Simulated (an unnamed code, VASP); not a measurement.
**Cross-check of Rb2Te between VASP and the unnamed code**

Wanted: the spread between two codes on one cell, functional and k mesh. The cell comes out of the VASP series on this material, whose earlier steps may have relaxed, scaled or displaced it; both programs get it as it stands.

Method: plane waves, with VASP 6.6.1 beside it; single point at LDA, band structure at LDA, spin-orbit coupling and band structure at LDA, in the unnamed code.

## 1. The structure

It takes space group Fm-3m (No. 225, cubic). Conventional cell: a = 8.562 Å, b = 8.562 Å, c = 8.562 Å, α = 90.00°, β = 90.00°, γ = 90.00°. Nearest to Rb lie 4 Te at 3.71 Å. Nearest to Te lie 8 Rb at 3.71 Å. Farther neighbours and most contacts between anions are not listed.

## 2. The unnamed code: single point, LDA

The unnamed code runs on its default PAW (the set named soft_2) files.

With cell and atoms fixed, the geometry can't cause a difference; cores, projectors, grids and the points listed under the comparison can.

The input, input.yaml:

```yaml
crystal:
  lattice:
    - [0.0, 4.281104, 4.281104]
    - [4.281104, 0.0, 4.281104]
    - [4.281104, 4.281104, 0.0]
  atoms:
    - { symbol: Rb, position: [0.25, 0.25, 0.25] }
    - { symbol: Rb, position: [0.75, 0.75, 0.75] }
    - { symbol: Te, position: [0.0, 0.0, 0.0] }
hamiltonian:
  xc: lda
  pseudopotentials: { kind: paw }
kpoints:
  mp_grid: { grid: [6, 6, 6] }
scf:
  occupations: { method: gaussian, width: 0.02 }
  n_extra_bands: 4
output:
  forces: true
  stress: true
  eigenvalues: true
```

Launch:

```console
dft run input.yaml --threads 2 --pin off --max-ram 4608MiB --backend cpu --events-out ev --progress --plain --runs-dir out
```

Numbers of over 12 decimals in the logs are rounded to 6 here.

Output:

```text
scf.n_extra_bands = 4 over 17 filled bands (N_el = 34.0): the run solves 21 bands
Engine: dft, aarch64-unknown-linux-gnu
Pseudopotentials: kind: paw
Pseudopotential: Rb, paw, valence charge 9, recommended cutoff 420 eV (normal), Rb.paw
Pseudopotential: Te, paw, valence charge 16, recommended cutoff 420 eV (normal), Te.paw
Functional definition: SPW92
  exchange = slater_x
  correlation = pw_c
Crystal: 3 atoms, lattice volume = 156.927 Å³
Basis set: ecut = 420 eV, 3119 PW (Γ)
Bands: 21, of which v1, the nominal top of the filled ones, is band 17 counted from 1 (16 counted from 0)
Symmetry: 48 space group operations
Space group: Fm-3m (ITA 225), of the structure as read, at distance tolerance 5.4e-5 Å
k-points: 16 of 216
Non-local potential: Rb, projectors of the file, l = 0: 3, l = 1: 2, l = 2: 2
Non-local potential: Te, projectors of the file, l = 0: 2, l = 1: 2, l = 2: 2, l = 3: 2
PAW form: soft (Blöchl's): semilocal exchange-correlation on the pseudo side does not see the compensation charge
PAW frozen core: Rb, regenerated for the run's functional, and the local potential with it (the file was generated under x = pbe(κ = 0.804, μ = 0.219515), c = pbe(β = 0.066725))
PAW frozen core: Te, regenerated for the run's functional, and the local potential with it (the file was generated under x = pbe(κ = 0.804, μ = 0.219515), c = pbe(β = 0.066725))
PAW one-centre angular grid: Rb, 110 points (default); XC on 64 Gauss nodes
PAW one-centre angular grid: Te, 590 points (default); XC on 64 Gauss nodes
Initial density: superposition of atomic densities (neutral atoms: chi_scale 0, normalization atom), corrected by the library's trained network
Initial wavefunctions: pseudopotential atomic-orbital guess
Functional: x = slater, c = lda
SCF iter   1: F=—  HF=-13171.700896 eV  |F-HF|=—  |Δ(HF+E_count)|=         —  Δρ=3.67e-3  dr2=1.24e-2  ethr=1.77e-3  ⟨swp⟩=9.2  Hψ=1824  notcnv=0
preconditioner: auto → Resta (q_TF=auto, 2.114 Å⁻¹)  ε∞=2.3  [insulator: Δε(μ)=1.619 eV  Ē_g=11.419 eV  σ=0.020 eV  W_gap=1.00  n_scr=26 (ndim 8)  ℏωp=13.3 eV  f_vac=0.189  D(μ)=0.00/eV (n_scr^D=0)  ε∞_Penn≈2.3]
SCF iter   2: F=—  HF=-13171.698850 eV  |F-HF|=—  |Δ(HF+E_count)|=   2.05e-3  Δρ=1.89e-3  dr2=3.11e-3  ethr=3.65e-5  ⟨swp⟩=3.4  Hψ=772  notcnv=0
SCF iter   3: F=—  HF=-13171.698577 eV  |F-HF|=—  |Δ(HF+E_count)|=   2.73e-4  Δρ=3.25e-4  dr2=3.10e-4  ethr=9.15e-6  ⟨swp⟩=1.0  Hψ=336  notcnv=0
SCF iter   4: F=—  HF=-13171.698549 eV  |F-HF|=—  |Δ(HF+E_count)|=   2.76e-5  Δρ=7.18e-5  dr2=1.43e-5  ethr=9.11e-7  ⟨swp⟩=2.1  Hψ=412  notcnv=0
SCF iter   5: F=—  HF=-13171.698608 eV  |F-HF|=—  |Δ(HF+E_count)|=   5.89e-5  Δρ=1.55e-5  dr2=8.38e-7  ethr=4.21e-8  ⟨swp⟩=2.9  Hψ=528  notcnv=0
SCF iter   6: F=-13171.698609 eV  HF=-13171.698609 eV  |F-HF|=2.81e-9  |Δ(HF+E_count)|=   9.26e-7  Δρ=5.47e-6  dr2=5.89e-8  ethr=2.94e-10  ⟨swp⟩=8.3  Hψ=1898  notcnv=0
SCF 1 converged in 6 iterations: F = -13171.698609 eV  dr2 = 5.89e-8
  greatest PAW one-centre occupation: 0.999 electrons in one spin orbital (limit 2), on the Te atom at site 2 (counted from 0), in its partial waves of l = 2
SCF converged after 6 iterations
Free energy (F): -13171.698609 eV
Harris-Foulkes:  -13171.698609 eV  (|F-HF|=2.81e-9)
Internal energy: -13171.698609 eV  (E = F + TS)
E sigma→0 (E₀):  -13171.698609 eV
Fermi energy:    3.317547 eV
--- Per-component energies (eV) ---
  E_band       = -507.620711
  E_kinetic    = 567.187644
  E_local      = -3120.817287  (includes V_loc(G=0)·N_el)
  E_nonlocal   = 50.555204
  E_hartree    = 1418.155577
  E_xc         = -381.676647
  E_vxc        = -377.289353  (∫ρ·V_xc dr)
  E_paw        = -9557.929469  (= ΣΔE_a)
  E_vpaw       = -463.581511  (= ΣTr[D̂ρ^β])
  E_aug_tail   = -0.000225  (compensation charges beyond the density's cutoff)
  E_ewald      = -2148.394585
  E_core_change = 1.221180  (= ΣΔE_core)
  E_smearing   = -0.000000  (= −TS)
  E_closure    = 0.000000  (closes the sum)
  Σ components = -13171.698609   (vs F -13171.698609, Δ=0.00e0)
--- Forces (eV/Å), atoms counted from 1 ---
  atom   1  Rb     0.00000000     0.00000000     0.00000000
  atom   2  Rb     0.00000000    -0.00000000    -0.00000000
  atom   3  Te    -0.00000000     0.00000000     0.00000000
  max |Σ_I F_I| component: 1.85e-17 eV/Å
--- Stress (GPa, compression-positive) ---
       -1.257310      -0.000000      -0.000000
        0.000000      -1.257310       0.000000
       -0.000000       0.000000      -1.257310
  P = ⅓ Tr σ = -1.2573 GPa (-12.573 kbar)
--- Band table (eV; the first three rows and the last of 16) ---
  k-point 0: bands = [... 13 lower, -6.1518, 2.2894, 2.2894, 2.2894, 4.1414, 6.7444, 6.7444, 8.6936]
  k-point 1: bands = [... 13 lower, -6.0981, 2.1078, 2.3203, 2.3203, 4.6525, 6.7837, 6.7837, 8.0931]
  k-point 2: bands = [... 13 lower, -5.9999, 1.9201, 2.3831, 2.3831, 5.5330, 6.9264, 6.9264, 7.1042]
  k-point 15: bands = [... 13 lower, -5.9120, 1.8802, 2.2751, 2.4858, 5.4579, 6.5567, 7.2558, 7.9116]
```

It took 2.6 s on 2 threads of Arm Neoverse N1, shared host; peak memory 0.38 GiB.

The run ends at a pressure of -1.26 GPa.

## 3. VASP: single point, LDA

The same cell, functional (in two slightly different forms), mesh and smearing now go to VASP, with its own data sets and cutoff.

Lines of VASP's logs that name or quote its potential files are left out.

The input, INCAR:

```
SYSTEM = Rb2Te
PREC = Accurate
ENCUT = 400
EDIFF = 1E-08
NELM = 100
ISMEAR = 0
SIGMA = 0.02
LREAL = .FALSE.
ALGO = Normal
GGA = CA
NBANDS = 18
LORBIT = 11
LWAVE = .FALSE.
LCHARG = .FALSE.
KPAR = 4
```

The input, POSCAR:

```
Rb2Te
1.0
    0.0000000000      4.2811040000      4.2811040000
    4.2811040000      0.0000000000      4.2811040000
    4.2811040000      4.2811040000      0.0000000000
Rb Te
2 1
Direct
    0.2500000000      0.2500000000      0.2500000000
    0.7500000000      0.7500000000      0.7500000000
    0.0000000000      0.0000000000      0.0000000000
```

The input, KPOINTS:

```
Automatic mesh
0
Gamma
6 6 6
0 0 0
```

The input, KPOINTS_OPT:

```
points round the band edges
26
Reciprocal
  0.5000000000   0.5000000000   0.0000000000 1
  0.0000000000   0.0000000000   0.0000000000 1
  0.5000000000   0.4945491291  -0.0054508709 1
  0.5000000000   0.5054508709   0.0054508709 1
  0.4945491291   0.5000000000  -0.0054508709 1
  0.5054508709   0.5000000000   0.0054508709 1
  0.4945491291   0.4945491291   0.0000000000 1
  0.5054508709   0.5054508709   0.0000000000 1
  0.5000000000   0.4795592341  -0.0204407659 1
  0.5000000000   0.5204407659   0.0204407659 1
  0.4795592341   0.5000000000  -0.0204407659 1
  0.5204407659   0.5000000000   0.0204407659 1
  0.4795592341   0.4795592341   0.0000000000 1
  0.5204407659   0.5204407659   0.0000000000 1
 -0.0000000000  -0.0054508709  -0.0054508709 1
  0.0000000000   0.0054508709   0.0054508709 1
 -0.0054508709   0.0000000000  -0.0054508709 1
  0.0054508709   0.0000000000   0.0054508709 1
 -0.0054508709  -0.0054508709   0.0000000000 1
  0.0054508709   0.0054508709   0.0000000000 1
 -0.0000000000  -0.0204407659  -0.0204407659 1
  0.0000000000   0.0204407659   0.0204407659 1
 -0.0204407659   0.0000000000  -0.0204407659 1
  0.0204407659   0.0000000000   0.0204407659 1
 -0.0204407659  -0.0204407659   0.0000000000 1
  0.0204407659   0.0204407659   0.0000000000 1
```

Potentials, in the order of the species: Rb_sv and Te (LDA family, release 64).

Launch:

```console
mpirun -np 4 vasp_std
```

Output:

```text
[banner, memory and clock lines left out]
running    4 mpi-ranks, on    1 nodes
 distrk:  each k-point on    1 cores,    4 groups
 distr:  one band on    1 cores,    1 groups

 POSCAR found type information on POSCAR RbTe
 POSCAR found :  2 types and       3 ions
 LDA part: xc-table for (Slater(with rela. corr.)+CA(PZ))
 , standard interpolation
 POSCAR, INCAR and KPOINTS ok, starting setup
 FFT: planning ... GRIDC
 FFT: planning ... GRID_SOFT
 FFT: planning ... GRID
 WAVECAR not read
 entering main loop
       N       E                     dE             d eps       ncg     rms          rms(c)
DAV:   1     0.124916665357E+03    0.12492E+03   -0.83788E+03   576   0.855E+02
DAV:   2     0.267564341720E+01   -0.12224E+03   -0.11950E+03   650   0.195E+02
DAV:   3    -0.947239631691E+01   -0.12148E+02   -0.12117E+02   932   0.577E+01
DAV:   4    -0.975295250857E+01   -0.28056E+00   -0.28042E+00   820   0.878E+00
DAV:   5    -0.976410300034E+01   -0.11150E-01   -0.11150E-01   874   0.124E+00    0.384E+00
DAV:   6    -0.903994431094E+01    0.72416E+00   -0.14542E+00   652   0.397E+00    0.280E+00
DAV:   7    -0.891342329865E+01    0.12652E+00   -0.10127E+00   658   0.288E+00    0.157E+00
DAV:   8    -0.892103384786E+01   -0.76105E-02   -0.19993E-01   624   0.143E+00    0.288E-01
DAV:   9    -0.891404223980E+01    0.69916E-02   -0.45305E-02   642   0.586E-01    0.240E-01
DAV:  10    -0.891485455026E+01   -0.81231E-03   -0.41956E-03   768   0.193E-01    0.850E-02
DAV:  11    -0.891559848795E+01   -0.74394E-03   -0.95984E-04   608   0.148E-01    0.367E-02
DAV:  12    -0.891560253168E+01   -0.40437E-05   -0.11907E-04   798   0.518E-02    0.161E-02
DAV:  13    -0.891562991972E+01   -0.27388E-04   -0.44504E-05   620   0.292E-02    0.118E-02
DAV:  14    -0.891562808634E+01    0.18334E-05   -0.91731E-06   814   0.114E-02    0.698E-03
DAV:  15    -0.891562831748E+01   -0.23115E-06   -0.62250E-07   670   0.380E-03    0.182E-03
DAV:  16    -0.891562829977E+01    0.17716E-07   -0.13535E-07   770   0.127E-03    0.746E-04
DAV:  17    -0.891562830086E+01   -0.10878E-08   -0.97269E-09   554   0.420E-04
   1 F= -.89156283E+01 E0= -.89156283E+01  d E =-.171873E-28
 Start KPOINTS_OPT (optional k-point list driver)
k-point batch [1-16\26]
       N       E                     dE             ncg
DAV:   1    -0.210466623446E+04   -0.90654E+04      576
DAV:   2    -0.392045500349E+04   -0.18158E+04      630
DAV:   3    -0.410347969942E+04   -0.18302E+03      934
DAV:   4    -0.411214406570E+04   -0.86644E+01      896
DAV:   5    -0.411232920867E+04   -0.18514E+00      916
DAV:   6    -0.411233395544E+04   -0.47468E-02      876
DAV:   7    -0.411233400355E+04   -0.48105E-04      938
DAV:   8    -0.411233400447E+04   -0.92109E-06      944
DAV:   9    -0.411233400448E+04   -0.13208E-07      750
DAV:  10    -0.411233400448E+04   -0.10095E-08      752
k-point batch [17-26\26]
       N       E                     dE             ncg
DAV:   1     0.755118207404E+03   -0.17035E+04      360
DAV:   2    -0.405075668395E+03   -0.11602E+04      394
DAV:   3    -0.513973866077E+03   -0.10890E+03      540
DAV:   4    -0.523407486393E+03   -0.94336E+01      502
DAV:   5    -0.523536268379E+03   -0.12878E+00      568
DAV:   6    -0.523537334699E+03   -0.10663E-02      562
DAV:   7    -0.523537356105E+03   -0.21407E-04      600
DAV:   8    -0.523537356626E+03   -0.52096E-06      584
DAV:   9    -0.523537356647E+03   -0.20981E-07      576
DAV:  10    -0.523537356647E+03   -0.93905E-10      448
```

OUTCAR, selected parts (step 3):

```text
ion  position               nearest neighbor table
   1  0.250  0.250  0.250-   3 3.71   3 3.71   3 3.71   3 3.71   2 4.28   2 4.28   2 4.28   2 4.28
                             2 4.28   2 4.28
   2  0.750  0.750  0.750-   3 3.71   3 3.71   3 3.71   3 3.71   1 4.28   1 4.28   1 4.28   1 4.28
                             1 4.28   1 4.28
   3  0.000  0.000  0.000-   1 3.71   2 3.71   2 3.71   2 3.71   2 3.71   1 3.71   1 3.71   1 3.71

  LATTYP: Found a face centered cubic cell.
 ALAT       =     8.5622080000

 Subroutine GETGRP returns: Found 48 space group operations
 (whereof 48 operations were pure point group operations)

The static configuration has the point symmetry O_h .

 Found     16 irreducible k-points:

   k-points           NKPTS =     16   k-points in BZ     NKDIM =     16   number of bands    NBANDS=     18

   dimension x,y,z NGX =    40 NGY =   40 NGZ =   40
   dimension x,y,z NGXF=    80 NGYF=   80 NGZF=   80

   ENCUT  =  400.0 eV  29.40 Ry    5.42 a.u.   9.87  9.87  9.87*2*pi/ulx,y,z

   NELECT =      24.0000    total number of electrons

 k-points in reciprocal lattice and weights: Automatic mesh
   0.00000000  0.00000000  0.00000000       0.005
   0.16666667  0.00000000  0.00000000       0.037
   0.33333333  0.00000000  0.00000000       0.037
   0.50000000  0.00000000  0.00000000       0.019
   0.16666667  0.16666667  0.00000000       0.028
   0.33333333  0.16666667  0.00000000       0.111
   0.50000000  0.16666667  0.00000000       0.111
  -0.33333333  0.16666667  0.00000000       0.111
  -0.16666667  0.16666667  0.00000000       0.056
[...]
-0.33333333  0.33333333  0.16666667       0.111
  -0.33333333  0.50000000  0.16666667       0.056

 average (electrostatic) potential at core
       1 -37.8778       2 -37.8778       3 -93.0419

 E-fermi :  -0.1633

 k-point     1 :       0.0000    0.0000    0.0000
  band No.  band energies     occupation
    ...
      8     -10.6968      2.00000
      9      -8.9125      2.00000
     10      -0.5215      2.00000
     11      -0.5215      2.00000
     12      -0.5215      2.00000
     13       1.3459      0.00000
     14       3.9223      0.00000
     15       3.9223      0.00000
     16       5.8862      0.00000
     17       5.8862      0.00000
    ...

 k-point     2 :       0.1667    0.0000    0.0000
  band No.  band energies     occupation
    ...
      8     -10.7107      2.00000
      9      -8.8589      2.00000
     10      -0.7020      2.00000
     11      -0.4904      2.00000
     12      -0.4904      2.00000
     13       1.8561      0.00000
     14       3.9626      0.00000
     15       3.9626      0.00000
     16       5.2847      0.00000
     17       5.6463      0.00000
    ...

 k-point     3 :       0.3333    0.0000    0.0000
  band No.  band energies     occupation
    ...
      8     -10.7472      2.00000
      9      -8.7607      2.00000
     10      -0.8890      2.00000
     11      -0.4270      2.00000
     12      -0.4270      2.00000
     13       2.7349      0.00000
     14       4.1077      0.00000
     15       4.1077      0.00000
     16       4.2987      0.00000
     17       5.4117      0.00000
    ...

  Total       -1.2086609     -1.2086609     -1.2086609      0.0000000      0.0000000      0.0000000
  in kB      -12.3400729    -12.3400729    -12.3400729      0.0000000      0.0000000      0.0000000
  external PRESSURE =     -12.3400729 kB  Pullay stress =       0.0000000 kB

  energy-cutoff  :      400.00
  volume of cell :      156.93
      direct lattice vectors                 reciprocal lattice vectors
     0.000000000  4.281104000  4.281104000    -0.116792304  0.116792304  0.116792304
     4.281104000  0.000000000  4.281104000     0.116792304 -0.116792304  0.116792304
     4.281104000  4.281104000  0.000000000     0.116792304  0.116792304 -0.116792304

 POSITION                                       TOTAL-FORCE (eV/Angst)
 -----------------------------------------------------------------------------------
      2.14055      2.14055      2.14055         0.000000     -0.000000      0.000000
      6.42166      6.42166      6.42166        -0.000000      0.000000     -0.000000
      0.00000      0.00000      0.00000        -0.000000      0.000000     -0.000000
 -----------------------------------------------------------------------------------
    total drift:                                0.000000     -0.000000      0.000000

  FREE ENERGIE OF THE ION-ELECTRON SYSTEM (eV)
  ---------------------------------------------------
  free  energy   TOTEN  =        -8.9156283009 eV

  energy  without entropy=       -8.9156283009  energy(sigma->0) =       -8.91562830

 total charge
# of ion       s       p       d       tot
------------------------------------------
    1        1.947   5.328   0.026   7.301
    2        1.947   5.328   0.026   7.301
    3        1.348   2.075   0.001   3.424
--------------------------------------------------
tot          5.242  12.730   0.054  18.026

[... 3 further parts left out ...]
```

The run ends at a pressure of -1.23 GPa.

## 4. Comparison

Known differences besides the PAW data sets themselves: the two LDA forms differ slightly; the data sets hold 34 valence electrons in the unnamed code (default PAW (the set named soft_2) files) and 24 in VASP; the cutoff is 420 eV in the unnamed code and 400 eV in VASP; the unnamed code makes its cores anew for this functional, VASP keeps those of its LDA data sets. Total energies have different zeros and are not compared.

Compared:

```
              quantity  unnamed  VASP  difference
        pressure (GPa)   -1.26  -1.23       -0.02
gap on the k mesh (eV)   1.648  1.662      -0.014
```

The unnamed code's pressure holds a Pulay correction of 0.01 GPa; VASP's holds none.

## 5. Looking for the cause

An all-electron run, which needs no data sets, serves as referee.

```
                              run  difference in gap on the k mesh (eV)
                         as above                                -0.014
The unnamed code's all-electron LAPW method                                -0.013
```

The further unnamed-code run took 9.5 s on 2 threads of Arm Neoverse N1, shared host.

[end of part 1 of 2]

[Lines on the potential files, build, host, timing and source positions are cut from VASP's logs without a mark.]

[Logs are printed without paths, hosts, clocks, repeated set-up lines and the standing remarks that a program may print on its own settings, such as how far it seeks lower states.]

[Hosts, paths, dates, database ids (printed as entryN), source tags and the programs' standing remarks are cut or masked in the printed files.]
